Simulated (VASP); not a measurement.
Write the native input for VASP 6.6.1 that does the following.

```
Task                   : single point
Functional             : r2SCAN
Potentials or basis    : VASP PAW PBE potentials, release 64 (Cd, P, As)
Cutoff                 : 520 eV
k mesh                 : 4 × 4 × 4
Occupations            : gaussian, width 0.1 eV
Spin                   : no spin polarisation
Dipole correction      : no
Further INCAR settings : ALGO = Normal; EDIFF = 1e-07; NBANDS = 31
```

The system is CdAsP.

```
Cd P As
1.0
    -2.32098    3.93230    4.06146
     2.32098   -3.93230    4.06146
     2.32098    3.93230   -4.06146
Cd P As
2 2 2
Direct
  0.25000 0.38941 0.13941
  0.75000 0.11059 0.36059
  0.57370 0.82370 0.75000
  0.92630 0.67630 0.25000
  0.93565 0.75000 0.68565
  0.56435 0.25000 0.81435
```

The cell comes from a database or a generator and needn't be the stable form of this composition.

The input as run:

POSCAR

```
CdAsP
1.0
   -2.3209820000      3.9323030000      4.0614610000
    2.3209820000     -3.9323030000      4.0614610000
    2.3209820000      3.9323030000     -4.0614610000
Cd P As
2 2 2
Direct
    0.2500000000      0.3894100000      0.1394100000
    0.7500000000      0.1105900000      0.3605900000
    0.5737030000      0.8237030000      0.7500000000
    0.9262970000      0.6762970000      0.2500000000
    0.9356530000      0.7500000000      0.6856530000
    0.5643470000      0.2500000000      0.8143470000
```

INCAR.step1

```
SYSTEM = CdAsP
  PREC = Accurate
  ENCUT = 520
  ISMEAR = 0
  SIGMA = 0.1
  LREAL = .FALSE.
  LASPH = .TRUE.
  NELM = 100
  NBANDS = 31
  GGA = PE
  ALGO = Normal
  EDIFF = 1E-4
  LWAVE = .TRUE.
  LCHARG = .FALSE.
```

INCAR.step2

```
SYSTEM = CdAsP
  PREC = Accurate
  ENCUT = 520
  EDIFF = 1E-7
  ISMEAR = 0
  SIGMA = 0.1
  LREAL = .FALSE.
  LASPH = .TRUE.
  NELM = 100
  ALGO = Normal
  ISIF = 2
  LWAVE = .FALSE.
  LCHARG = .TRUE.
  METAGGA = R2SCAN
  LMIXTAU = .TRUE.
  LELF = .TRUE.
  LVHAR = .TRUE.
  NBANDS = 31
  ISTART = 1
```

KPOINTS

```
regular mesh
0
G
  4 4 4
  0 0 0
```

Potentials or basis: VASP PAW PBE potentials, release 64 (Cd, P, As).

Run with:

```sh
$ cat potpaw_PBE.64/Cd/POTCAR potpaw_PBE.64/P/POTCAR potpaw_PBE.64/As/POTCAR > POTCAR
$ cp INCAR.step1 INCAR
$ mpirun -np 1 vasp_std > vasp.out
$ cp INCAR.step2 INCAR
$ mpirun -np 1 vasp_std > vasp.out
```

Results of the run:

- Pressure: -1.8 GPa
- Largest force: 0.229 eV/Å
- Band gap on the k mesh: 0.75 eV, indirect (least direct gap 1.33 eV)

Caveat: the PAW data sets were made with another functional, which shifts forces and pressure a little.

Wall time 5.9 min on 1 thread of Intel(R) Xeon(R) Platinum 8488C (Sapphire Rapids), on a shared host, peak memory 0.41 GiB.
